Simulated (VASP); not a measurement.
# ScCu (Pm-3m) in VASP: single point with PBEsol

Aim: the single point of ScCu with PBEsol.

Everything below comes from runs of VASP 6.6.1. Logs are shortened: lines on timing, memory, paths and dates and some standing lists are left out, and cuts for length are marked.

## Step 1: Starting point

Symmetry: Pm-3m, No. 221, cubic system. Conventional cell: a = 3.209 Å, b = 3.209 Å, c = 3.209 Å, α = 90.00°, β = 90.00°, γ = 90.00°. Around Sc (site symmetry m-3m) lie 8 Cu at 2.78 Å. Cu (site symmetry m-3m) is surrounded by 8 Sc at 2.78 Å.

## Step 2: Single point, PBEsol

Input file INCAR:

```
SYSTEM = ScCu
PREC = Accurate ; ENCUT = 520
EDIFF = 1E-6 ; ISMEAR = -1
SIGMA = 0.05 ; LREAL = .FALSE.
LASPH = .TRUE. ; NELM = 80
ALGO = Normal ; ISIF = 2
LWAVE = .FALSE. ; LCHARG = .FALSE.
GGA = PS ; NBANDS = 18
```

Input file KPOINTS:

```
regular mesh
0
G
  12 12 12
  0 0 0
```

Input file POSCAR:

```
ScCu
1.0
    3.2086045264      0.0000000000      0.0000000000
    0.0000000000      3.2086045264      0.0000000000
    0.0000000000      0.0000000000      3.2086045264
Sc Cu
1 1
Direct
    0.5000000000      0.5000000000      0.5000000000
    0.0000000000      0.0000000000      0.0000000000
```

Potentials or basis: VASP PAW PBE potentials, release 64 (Sc_sv, Cu).

The run is started by

```sh
$ cat potpaw_PBE.64/Sc_sv/POTCAR potpaw_PBE.64/Cu/POTCAR > POTCAR
$ mpirun -np 1 vasp_std > vasp.out
```

OUTCAR:

```text
SYSTEM = ScCu
   PREC = Accurate
   ENCUT = 520
   EDIFF = 1E-6
   ISMEAR = -1
   LREAL = .FALSE.
   LASPH = .TRUE.
   NELM = 80
   ISIF = 2
   GGA = PS

 ion  position               nearest neighbor table
   1  0.500  0.500  0.500-   2 2.78   2 2.78   2 2.78   2 2.78   2 2.78   2 2.78   2 2.78   2 2.78

   2  0.000  0.000  0.000-   1 2.78   1 2.78   1 2.78   1 2.78   1 2.78   1 2.78   1 2.78   1 2.78

  LATTYP: Found a simple cubic cell.
 ALAT       =     3.2086045264

  Lattice vectors:

 A1 = (   3.2086045264,   0.0000000000,   0.0000000000)
 A2 = (   0.0000000000,   3.2086045264,   0.0000000000)
 A3 = (   0.0000000000,   0.0000000000,   3.2086045264)

Analysis of symmetry for initial positions (statically):
=====================================================================
 Subroutine PRICEL returns:
 Original cell was already a primitive cell.

 Routine SETGRP: Setting up the symmetry group for a
 simple cubic supercell.

 Subroutine GETGRP returns: Found 48 space group operations
 (whereof 48 operations were pure point group operations)
 out of a pool of 48 trial point group operations.

The static configuration has the point symmetry O_h .

Analysis of symmetry for dynamics (positions and initial velocities):
=====================================================================
 Subroutine PRICEL returns:
 Original cell was already a primitive cell.

 Routine SETGRP: Setting up the symmetry group for a
 simple cubic supercell.

 Subroutine GETGRP returns: Found 48 space group operations
 (whereof 48 operations were pure point group operations)
 out of a pool of 48 trial point group operations.

The dynamic configuration has the point symmetry O_h .

 Subroutine INISYM returns: Found 48 space group operations
 (whereof 48 operations are pure point group operations),
 and found     1 'primitive' translations

----------------------------------------------------------------------------------------

                                     Primitive cell

  volume of cell :      33.0330

  direct lattice vectors                    reciprocal lattice vectors
     3.208604526  0.000000000  0.000000000     0.311661968  0.000000000  0.000000000
     0.000000000  3.208604526  0.000000000     0.000000000  0.311661968  0.000000000
     0.000000000  0.000000000  3.208604526     0.000000000  0.000000000  0.311661968

  length of vectors
     3.208604526  3.208604526  3.208604526     0.311661968  0.311661968  0.311661968

  position of ions in fractional coordinates (direct lattice)
     0.500000000  0.500000000  0.500000000
     0.000000000  0.000000000  0.000000000

  ion indices of the primitive-cell ions
   primitive index   ion index
                 1           1
                 2           2

----------------------------------------------------------------------------------------

 KPOINTS: regular mesh

Automatic generation of k-mesh.
 Grid dimensions read from file:
 generate k-points for:   12   12   12

 Generating k-lattice:

  Cartesian coordinates                     Fractional coordinates (reciprocal lattice)
     0.025971831  0.000000000  0.000000000     0.083333333  0.000000000  0.000000000
     0.000000000  0.025971831  0.000000000     0.000000000  0.083333333  0.000000000
     0.000000000  0.000000000  0.025971831     0.000000000  0.000000000  0.083333333

  Length of vectors
     0.025971831  0.025971831  0.025971831

  Shift w.r.t. Gamma in fractional coordinates (k-lattice)
     0.000000000  0.000000000  0.000000000

 Subroutine IBZKPT returns following result:
 ===========================================

 Found     84 irreducible k-points:

 Following reciprocal coordinates:
            Coordinates               Weight
  0.000000  0.000000  0.000000      1.000000
  0.083333  0.000000  0.000000      6.000000
  0.166667  0.000000  0.000000      6.000000
  0.250000  0.000000  0.000000      6.000000
  0.333333  0.000000  0.000000      6.000000
  0.416667  0.000000  0.000000      6.000000
[... 16 lines left out ...]
  0.333333  0.333333  0.000000     12.000000
  0.416667  0.333333  0.000000     24.000000
 [... further k-points ...]
   k-points           NKPTS =     84   k-points in BZ     NKDIM =     84   number of bands    NBANDS=     18
   number of dos      NEDOS =    301   number of ions     NIONS =      2
   total plane-waves  NPLWV =  13824
   dimension x,y,z NGX =    24 NGY =   24 NGZ =   24
   dimension x,y,z NGXF=    48 NGYF=   48 NGZF=   48
   ions per type =               1   1
   NGX,Y,Z   is equivalent  to a cutoff of  12.44, 12.44, 12.44 a.u.
   NGXF,Y,Z  is equivalent  to a cutoff of  24.87, 24.87, 24.87 a.u.
 SYSTEM =  ScCu
   PREC   = accura    normal or accurate (medium, high low for compatibility)
   ISTART =      0    job   : 0-new  1-cont  2-samecut
   ICHARG =      2    charge: 1-file 2-atom 10-const
   ISPIN  =      1    spin polarized calculation?
   LNONCOLLINEAR =      F non collinear calculations
   LSORBIT =      F    spin-orbit coupling
   LASPH  =      T    aspherical Exc in radial PAW
   ENCUT  =  520.0 eV  38.22 Ry    6.18 a.u.   5.97  5.97  5.97*2*pi/ulx,y,z
   NELM   =     80;   NELMIN=  2; NELMDL= -5     # of ELM steps
   EDIFF  = 0.1E-05   stopping-criterion for ELM
   LREAL  =      F    real-space projection
   EDIFFG = 0.1E-04   stopping-criterion for IOM
   NSW    =      0    number of steps for IOM
   IBRION =     -1    ionic relax: 0-MD 1-quasi-New 2-CG
   NFREE  =      0    steps in history (QN), initial steepest desc. (CG)
   ISIF   =      2    stress and relaxation
   ISYM   =      2    0-nonsym 1-usesym 2-fastsym
   POTIM  = 0.5000    time-step for ionic-motion
   TEBEG  =    0.0;   TEEND  =   0.0 temperature during run
   PSTRESS=    0.0 pullay stress
   NELECT =      22.0000    total number of electrons
   NUPDOWN=      -1.0000    fix difference up-down
   EMIN   =  10.00;   EMAX   =-10.00  energy-range for DOS
   EFERMI =   0.00;   METHOD = LEGACY
   ISMEAR =    -1;   SIGMA  =   0.05  broadening in eV -4-tet -1-fermi 0-gaus
   EFERMI_NEDOS =   21; number of points for ismear=-14 and -15
   IALGO  =     38    algorithm
   IMIX   =      4    mixing-type and parameters
     AMIX     =   0.40;   BMIX     =  1.00
     AMIX_MAG =   1.60;   BMIX_MAG =  1.00
  volume/ion in A,a.u.               =      16.52       111.46
  Fermi-wavevector in a.u.,A,eV,Ry     =   1.429660  2.701666 27.809338  2.043929
  Thomas-Fermi vector in A             =   2.549590
   LORBIT       =      0    0 simple, 1 ext, 2 COOP (PROOUT), +10 PAW based schemes
   GGA     = PS    functional components
   LHFCALC =     F    Hartree Fock is set to
   AEXX    =    0.0000 exact exchange contribution
   IVDW    =     0    specifies the selected vdW correction
   LEPSILON=     F    determine dielectric tensor
   LRPA    =     F    only Hartree local field effects (RPA)
 non-spin polarized calculation
  energy-cutoff  :      520.00
  volume of cell :       33.03
 maximum number of plane-waves:       912
 NGX is ok and might be reduce to    24
   NGX = 11   NGY = 11   NGZ = 11

 number of electron      22.0000022 magnetization

 Free energy of the ion-electron system (eV)
  ---------------------------------------------------
  ext. energy  EPLUGINS =         0.00000000
  ---------------------------------------------------
  free energy    TOTEN  =       -11.44875720 eV

  energy without entropy =      -11.44150548  energy(sigma->0) =      -11.44513134

 E-fermi :   5.7414     XC(G=0): -11.4753

 val. band max:        5.7223098479   @ k =   0.5000   0.5000   0.0833
 cond. band min:       5.8273593988   @ k =   0.4167   0.4167   0.0833
 fundamental gap:      0.1050495509
 Fermi energy:         5.7413602668

 k-point     1 :       0.0000    0.0000    0.0000
  band No.  band energies     occupation
      1     -43.6246      2.00000
      2     -22.2248      2.00000
      3     -22.2248      2.00000
      4     -22.2248      2.00000
      5      -1.5257      2.00000
      6       1.7347      2.00000
[... 10 lines left out ...]
     17      12.7476      0.00000
     18      12.7476      0.00000

 k-point     2 :       0.0833    0.0000    0.0000
  band No.  band energies     occupation
      1     -43.6228      2.00000
      2     -22.2437      2.00000
      3     -22.2232      2.00000
      4     -22.2232      2.00000
      5      -1.4075      2.00000
      6       1.7617      2.00000
[... 10 lines left out ...]
     17      13.0644      0.00000
     18      13.0644      0.00000

 k-point     3 :       0.1667    0.0000    0.0000
  band No.  band energies     occupation
      1     -43.6179      2.00000
      2     -22.2952      2.00000
      3     -22.2190      2.00000
      4     -22.2190      2.00000
      5      -1.0603      2.00000
      6       1.8370      2.00000
[... 10 lines left out ...]
     17      13.8581      0.00000
     18      13.8581      0.00000

 k-point     4 :       0.2500    0.0000    0.0000
  band No.  band energies     occupation
      1     -43.6112      2.00000
      2     -22.3648      2.00000
      3     -22.2133      2.00000
      4     -22.2133      2.00000
      5      -0.5078      2.00000
      6       1.9443      2.00000
[... 375 lines left out ...]
      4     -22.1892      2.00000
      5       1.4794      2.00000
      6       1.8863      2.00000
[... 10 lines left out ...]
     17      14.0942      0.00000
     18      15.2511      0.00000

 k-point    23 :       0.3333    0.3333    0.0000
  band No.  band energies     occupation
      1     -43.5852      2.00000
      2     -22.4090      2.00000
      3     -22.4008      2.00000
      4     -22.1890      2.00000
      5       1.1611      2.00000
      6       1.9087      2.00000
[... 10 lines left out ...]
     17      12.7038      0.00000
     18      15.6982      0.00000

 k-point    24 :       0.4167    0.3333    0.0000
  band No.  band energies     occupation
      1     -43.5805      2.00000
      2     -22.4521      2.00000
      3     -22.3977      2.00000
      4     -22.1845      2.00000
      5       1.3679      2.00000
      6       1.8166      2.00000
[... 10 lines left out ...]
     17      12.9735      0.00000
     18      14.7027      0.00000

 [... further k-points ...]
[... 5 lines left out ...]
  --------------------------------------------------------------------------------------
  -------------------------------------------------------------------------------------
  Total        0.0792745      0.0792745      0.0792745      0.0000000     -0.0000000      0.0000000
  in kB        3.8449914      3.8449914      3.8449914      0.0000000     -0.0000000      0.0000000
  external PRESSURE =       3.8449914 kB  Pullay stress =       0.0000000 kB

 VOLUME and BASIS-vectors are now :
 -----------------------------------------------------------------------------
  energy-cutoff  :      520.00
  volume of cell :       33.03
      direct lattice vectors                 reciprocal lattice vectors
     3.208604526  0.000000000  0.000000000     0.311661968  0.000000000  0.000000000
     0.000000000  3.208604526  0.000000000     0.000000000  0.311661968  0.000000000
     0.000000000  0.000000000  3.208604526     0.000000000  0.000000000  0.311661968

 POSITION                                       TOTAL-FORCE (eV/Angst)
 -----------------------------------------------------------------------------------
      1.60430      1.60430      1.60430         0.000000      0.000000      0.000000
      0.00000      0.00000      0.00000         0.000000      0.000000      0.000000
 -----------------------------------------------------------------------------------
    total drift:                                0.000000      0.000000     -0.000000

  FREE ENERGIE OF THE ION-ELECTRON SYSTEM (eV)
  ---------------------------------------------------
  free  energy   TOTEN  =       -11.4487572000 eV

  energy  without entropy=      -11.4415054834  energy(sigma->0) =      -11.44513134
```

Run time: 13 s. Hardware: 1 thread of Intel Xeon 6975P-C (Granite Rapids), shared host; peak memory 0.17 GiB.

What came out:

```
Free energy            : -11.4488 eV
Pressure               : 0.4 GPa
Band gap on the k mesh : none (metal or under the smearing width)
```

Levels at points of the mesh, in eV from the Fermi level:
| k point | band 7 | band 8 | band 9 | band 10 | band 11 | band 12 | band 13 | band 14 | band 15 | band 16 |
| --- | --- | --- | --- | --- | --- | --- | --- | --- | --- | --- |
| (0.00, 0.00, 0.00) | -4.01 | -3.10 | -3.10 | -3.10 | 0.53 | 0.53 | 3.34 | 3.34 | 3.34 | 7.01 |
| (0.50, 0.00, 0.00) | -3.38 | -3.21 | -3.21 | -2.99 | -2.11 | 0.26 | 1.44 | 1.44 | 3.24 | 4.46 |
| (0.50, 0.50, 0.00) | -3.44 | -3.44 | -2.74 | -1.84 | 0.18 | 0.18 | 0.93 | 2.64 | 2.64 | 4.03 |
| (0.50, 0.50, 0.50) | -3.57 | -2.72 | -2.72 | -1.55 | -1.55 | -1.55 | 3.33 | 4.11 | 4.11 | 6.50 |

Caveat: the PAW data sets were made with another functional, which shifts forces and pressure a little.
